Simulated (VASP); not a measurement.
# BaB2Rh2 (I4/mmm) in VASP: single point with PBEsol

Aim: the single point of BaB2Rh2 with PBEsol.

All numbers are computed with VASP 6.6.1; they aren't measurements. Logs are shortened: lines on timing, memory, paths and dates and some standing lists are left out, and cuts for length are marked.

### Step 1. The cell of the first run

Symmetry: I4/mmm, No. 139, tetragonal system. Conventional cell: a = 3.882 Å, b = 3.882 Å, c = 11.257 Å, α = 90.00°, β = 90.00°, γ = 90.00°. Ba (site symmetry 4/mmm) has 10 B at 3.42 to 3.60 Å and 8 Rh at 3.42 Å and 4 Ba at 3.88 Å within 4.5 Å. Within 2.8 Å of B (site symmetry 4mm) lie 4 Rh at 2.09 Å. Within 2.8 Å of Rh (site symmetry -4m2) lie 4 B at 2.09 Å and 4 Rh at 2.74 Å.

### Step 2. Single point, PBEsol

The input, INCAR:

```
PREC = Accurate
ENCUT = 520
EDIFF = 1E-6
ISMEAR = 0
SIGMA = 0.1
LREAL = F
LASPH = T
NELM = 100
ALGO = Fast
ISIF = 2
LWAVE = F
LCHARG = F
GGA = PS
NBANDS = 31
```

The input, KPOINTS:

```
regular mesh
0
Gamma
  12 12 12
```

The input, POSCAR:

```
BaB2Rh2
1.0
   -1.9409977077      1.9409977077      5.6284180463
    1.9409977077     -1.9409977077      5.6284180463
    1.9409977077      1.9409977077     -5.6284180463
Ba B Rh
1 2 2
Direct
    0.0000000000      0.0000000000      0.0000000000
    0.3194228921      0.3194228921      0.0000000000
    0.6805771079      0.6805771079      0.0000000000
    0.7500000000      0.2500000000      0.5000000000
    0.2500000000      0.7500000000      0.5000000000
```

Potentials or basis: VASP PAW PBE potentials, release 64 (Ba_sv, B, Rh_pv).

Launch:

```sh
$ cat potpaw_PBE.64/Ba_sv/POTCAR potpaw_PBE.64/B/POTCAR potpaw_PBE.64/Rh_pv/POTCAR > POTCAR
$ mpirun -np 1 vasp_std > vasp.out
```

OUTCAR:

```text
PREC = Accurate
   ENCUT = 520
   EDIFF = 1E-6
   ISMEAR = 0
   LREAL = F
   LASPH = T
   NELM = 100
   ISIF = 2
   GGA = PS

 ion  position               nearest neighbor table
   1  0.000  0.000  0.000-   3 3.42   3 3.42   3 3.42   2 3.42   3 3.42   2 3.42   2 3.42   2 3.42
                             5 3.42   4 3.42   5 3.42   4 3.42   4 3.42   4 3.42   5 3.42   5 3.42
   2  0.319  0.319  0.000-   4 2.09   5 2.09   5 2.09   4 2.09   1 3.42   1 3.42   1 3.42   1 3.42

   3  0.681  0.681  0.000-   4 2.09   5 2.09   5 2.09   4 2.09   1 3.42   1 3.42   1 3.42   1 3.42

   4  0.750  0.250  0.500-   3 2.09   2 2.09   2 2.09   3 2.09   5 2.74   5 2.74   5 2.74   5 2.74
                             1 3.42   1 3.42   1 3.42   1 3.42
   5  0.250  0.750  0.500-   3 2.09   2 2.09   2 2.09   3 2.09   4 2.74   4 2.74   4 2.74   4 2.74
                             1 3.42   1 3.42   1 3.42   1 3.42

  LATTYP: Found a body centered tetragonal cell.
 ALAT       =     3.8819954154
 C/A-ratio  =     2.8997551228

  Lattice vectors:

 A1 = (  -1.9409977077,   1.9409977077,   5.6284180463)
 A2 = (   1.9409977077,  -1.9409977077,   5.6284180463)
 A3 = (   1.9409977077,   1.9409977077,  -5.6284180463)

Analysis of symmetry for initial positions (statically):
=====================================================================
 Subroutine PRICEL returns:
 Original cell was already a primitive cell.

 Routine SETGRP: Setting up the symmetry group for a
 body centered tetragonal supercell.

 Subroutine GETGRP returns: Found 16 space group operations
 (whereof 16 operations were pure point group operations)
 out of a pool of 16 trial point group operations.

The static configuration has the point symmetry D_4h.

Analysis of symmetry for dynamics (positions and initial velocities):
=====================================================================
 Subroutine PRICEL returns:
 Original cell was already a primitive cell.

 Routine SETGRP: Setting up the symmetry group for a
 body centered tetragonal supercell.

 Subroutine GETGRP returns: Found 16 space group operations
 (whereof 16 operations were pure point group operations)
 out of a pool of 16 trial point group operations.

The dynamic configuration has the point symmetry D_4h.

 Subroutine INISYM returns: Found 16 space group operations
 (whereof 16 operations are pure point group operations),
 and found     1 'primitive' translations

----------------------------------------------------------------------------------------

                                     Primitive cell

  volume of cell :      84.8196

  direct lattice vectors                    reciprocal lattice vectors
    -1.940997708  1.940997708  5.628418046     0.000000000  0.257599480  0.088834908
     1.940997708 -1.940997708  5.628418046     0.257599480  0.000000000  0.088834908
     1.940997708  1.940997708 -5.628418046     0.257599480  0.257599480  0.000000000

  length of vectors
     6.262110978  6.262110978  6.262110978     0.272486941  0.272486941  0.364300678

  position of ions in fractional coordinates (direct lattice)
     0.000000000  0.000000000  0.000000000
     0.319422892  0.319422892  0.000000000
     0.680577108  0.680577108  0.000000000
     0.750000000  0.250000000  0.500000000
     0.250000000  0.750000000  0.500000000

  ion indices of the primitive-cell ions
   primitive index   ion index
                 1           1
                 2           2
                 3           3
                 4           4
                 5           5

----------------------------------------------------------------------------------------

 KPOINTS: regular mesh

Automatic generation of k-mesh.
 Grid dimensions read from file:
 generate k-points for:   12   12   12

 Generating k-lattice:

  Cartesian coordinates                     Fractional coordinates (reciprocal lattice)
     0.000000000  0.021466623  0.007402909     0.083333333 -0.000000000  0.000000000
     0.021466623  0.000000000  0.007402909    -0.000000000  0.083333333  0.000000000
     0.021466623  0.021466623  0.000000000     0.000000000  0.000000000  0.083333333

  Length of vectors
     0.022707245  0.022707245  0.030358390

  Shift w.r.t. Gamma in fractional coordinates (k-lattice)
     0.000000000  0.000000000  0.000000000

 Subroutine IBZKPT returns following result:
 ===========================================

 Found    163 irreducible k-points:

 Following reciprocal coordinates:
            Coordinates               Weight
  0.000000  0.000000  0.000000      1.000000
  0.083333 -0.000000  0.000000      8.000000
  0.166667  0.000000  0.000000      8.000000
  0.250000 -0.000000  0.000000      8.000000
  0.333333  0.000000  0.000000      8.000000
  0.416667 -0.000000  0.000000      8.000000
[... 16 lines left out ...]
  0.500000  0.166667  0.000000     16.000000
 -0.416667  0.166667 -0.000000     16.000000
 [... further k-points ...]
   k-points           NKPTS =    163   k-points in BZ     NKDIM =    163   number of bands    NBANDS=     31
   number of dos      NEDOS =    301   number of ions     NIONS =      5
   total plane-waves  NPLWV = 110592
   dimension x,y,z NGX =    48 NGY =   48 NGZ =   48
   dimension x,y,z NGXF=    96 NGYF=   96 NGZF=   96
   ions per type =               1   2   2
   NGX,Y,Z   is equivalent  to a cutoff of  12.74, 12.74, 12.74 a.u.
   NGXF,Y,Z  is equivalent  to a cutoff of  25.49, 25.49, 25.49 a.u.
 SYSTEM =  unknown system
   PREC   = accura    normal or accurate (medium, high low for compatibility)
   ISTART =      0    job   : 0-new  1-cont  2-samecut
   ICHARG =      2    charge: 1-file 2-atom 10-const
   ISPIN  =      1    spin polarized calculation?
   LNONCOLLINEAR =      F non collinear calculations
   LSORBIT =      F    spin-orbit coupling
   LASPH  =      T    aspherical Exc in radial PAW
   ENCUT  =  520.0 eV  38.22 Ry    6.18 a.u.  11.64 11.64 11.64*2*pi/ulx,y,z
   NELM   =    100;   NELMIN=  2; NELMDL= -5     # of ELM steps
   EDIFF  = 0.1E-05   stopping-criterion for ELM
   LREAL  =      F    real-space projection
   EDIFFG = 0.1E-04   stopping-criterion for IOM
   NSW    =      0    number of steps for IOM
   IBRION =     -1    ionic relax: 0-MD 1-quasi-New 2-CG
   NFREE  =      0    steps in history (QN), initial steepest desc. (CG)
   ISIF   =      2    stress and relaxation
   ISYM   =      2    0-nonsym 1-usesym 2-fastsym
   POTIM  = 0.5000    time-step for ionic-motion
   TEBEG  =    0.0;   TEEND  =   0.0 temperature during run
   PSTRESS=    0.0 pullay stress
   NELECT =      46.0000    total number of electrons
   NUPDOWN=      -1.0000    fix difference up-down
   EMIN   =  10.00;   EMAX   =-10.00  energy-range for DOS
   EFERMI =   0.00;   METHOD = LEGACY
   ISMEAR =     0;   SIGMA  =   0.10  broadening in eV -4-tet -1-fermi 0-gaus
   EFERMI_NEDOS =   21; number of points for ismear=-14 and -15
   IALGO  =     68    algorithm
   IMIX   =      4    mixing-type and parameters
     AMIX     =   0.40;   BMIX     =  1.00
     AMIX_MAG =   1.60;   BMIX_MAG =  1.00
  volume/ion in A,a.u.               =      16.96       114.48
  Fermi-wavevector in a.u.,A,eV,Ry     =   1.335043  2.522866 24.250212  1.782340
  Thomas-Fermi vector in A             =   2.463778
   LORBIT       =      0    0 simple, 1 ext, 2 COOP (PROOUT), +10 PAW based schemes
   GGA     = PS    functional components
   LHFCALC =     F    Hartree Fock is set to
   AEXX    =    0.0000 exact exchange contribution
   IVDW    =     0    specifies the selected vdW correction
   LEPSILON=     F    determine dielectric tensor
   LRPA    =     F    only Hartree local field effects (RPA)
 non-spin polarized calculation
 RMM-DIIS sequential band-by-band and
 Gauss-broadening in eV      SIGMA  =   0.10
  energy-cutoff  :      520.00
  volume of cell :       84.82
 maximum number of plane-waves:      2341
   NGX = 23   NGY = 23   NGZ = 23

 number of electron      45.9999998 magnetization

 Free energy of the ion-electron system (eV)
  ---------------------------------------------------
  ext. energy  EPLUGINS =         0.00000000
  ---------------------------------------------------
  free energy    TOTEN  =       -34.92047043 eV

  energy without entropy =      -34.91373168  energy(sigma->0) =      -34.91710105

 E-fermi :   6.1648     XC(G=0): -11.1376

 val. band max:        6.1579294786   @ k =  -0.2500   0.2500   0.1667
 cond. band min:       6.1848171292   @ k =  -0.4167   0.2500  -0.0000
 fundamental gap:      0.0268876507
 Fermi energy:         6.1648165485

 k-point     1 :       0.0000    0.0000    0.0000
  band No.  band energies     occupation
      1     -40.8938      2.00000
      2     -40.8938      2.00000
      3     -40.5911      2.00000
      4     -40.5911      2.00000
      5     -40.4084      2.00000
      6     -40.3380      2.00000
[... 23 lines left out ...]
     30      12.2631      0.00000
     31      12.5081      0.00000

 k-point     2 :       0.0833   -0.0000    0.0000
  band No.  band energies     occupation
      1     -40.8891      2.00000
      2     -40.8887      2.00000
      3     -40.5967      2.00000
      4     -40.5964      2.00000
      5     -40.4072      2.00000
      6     -40.3392      2.00000
[... 23 lines left out ...]
     30      12.2357      0.00000
     31      12.3165      0.00000

 k-point     3 :       0.1667    0.0000    0.0000
  band No.  band energies     occupation
      1     -40.8752      2.00000
      2     -40.8738      2.00000
      3     -40.6131      2.00000
      4     -40.6117      2.00000
      5     -40.4037      2.00000
      6     -40.3428      2.00000
[... 703 lines left out ...]
     30      11.8552      0.00000
     31      12.0490      0.00000

 k-point    24 :      -0.4167    0.1667   -0.0000
  band No.  band energies     occupation
      1     -40.8717      2.00000
      2     -40.8046      2.00000
      3     -40.6887      2.00000
      4     -40.6202      2.00000
      5     -40.3813      2.00000
      6     -40.3655      2.00000
[... 23 lines left out ...]
     30      11.9406      0.00000
     31      12.0406      0.00000

 [... further k-points ...]

------------------------ aborting loop because EDIFF is reached ----------------------------------------

  FORCE on cell =-STRESS in cart. coord.  units (eV):
  Direction    XX          YY          ZZ          XY          YZ          ZX
  --------------------------------------------------------------------------------------
  -------------------------------------------------------------------------------------
  Total        0.2060035      0.2060035      0.4184398      0.0000000      0.0000000      0.0000000
  in kB        3.8912461      3.8912461      7.9040046      0.0000000      0.0000000      0.0000000
  external PRESSURE =       5.2288323 kB  Pullay stress =       0.0000000 kB

 VOLUME and BASIS-vectors are now :
 -----------------------------------------------------------------------------
  energy-cutoff  :      520.00
  volume of cell :       84.82
      direct lattice vectors                 reciprocal lattice vectors
    -1.940997708  1.940997708  5.628418046     0.000000000  0.257599480  0.088834908
     1.940997708 -1.940997708  5.628418046     0.257599480  0.000000000  0.088834908
     1.940997708  1.940997708 -5.628418046     0.257599480  0.257599480  0.000000000

 POSITION                                       TOTAL-FORCE (eV/Angst)
 -----------------------------------------------------------------------------------
      0.00000      0.00000      0.00000        -0.000000     -0.000000      0.000000
      0.00000      0.00000      3.59569         0.000000      0.000000     -0.003015
      0.00000      0.00000      7.66114        -0.000000     -0.000000      0.003015
      0.00000      1.94100      2.81421        -0.000000     -0.000000     -0.000000
      1.94100      0.00000      2.81421        -0.000000     -0.000000     -0.000000
 -----------------------------------------------------------------------------------
    total drift:                                0.000000     -0.000000      0.000000

  FREE ENERGIE OF THE ION-ELECTRON SYSTEM (eV)
  ---------------------------------------------------
  free  energy   TOTEN  =       -34.9204704311 eV

  energy  without entropy=      -34.9137316752  energy(sigma->0) =      -34.91710105
```

It took 28 min on 1 thread of Intel Xeon 8259CL, shared host; peak memory 0.63 GiB.

Results:

- Free energy: -34.9205 eV
- Pressure: 0.5 GPa
- Largest force: 0.003 eV/Å
- Band gap on the k mesh: zero (bands 23 and 24 overlap by 0.99 eV)

Forces on the atoms (eV/Å):
```
Ba   0.000  0.000  0.000
B    0.000  0.000 -0.003
B    0.000  0.000  0.003
Rh   0.000  0.000  0.000
Rh   0.000  0.000  0.000
```

Caveat: the PAW data sets were made with another functional, which shifts forces and pressure a little; spin-orbit coupling is left out, which moves the levels of the heavy elements.

The gap in the log of VASP goes by the Fermi energy; the results here count the filled bands.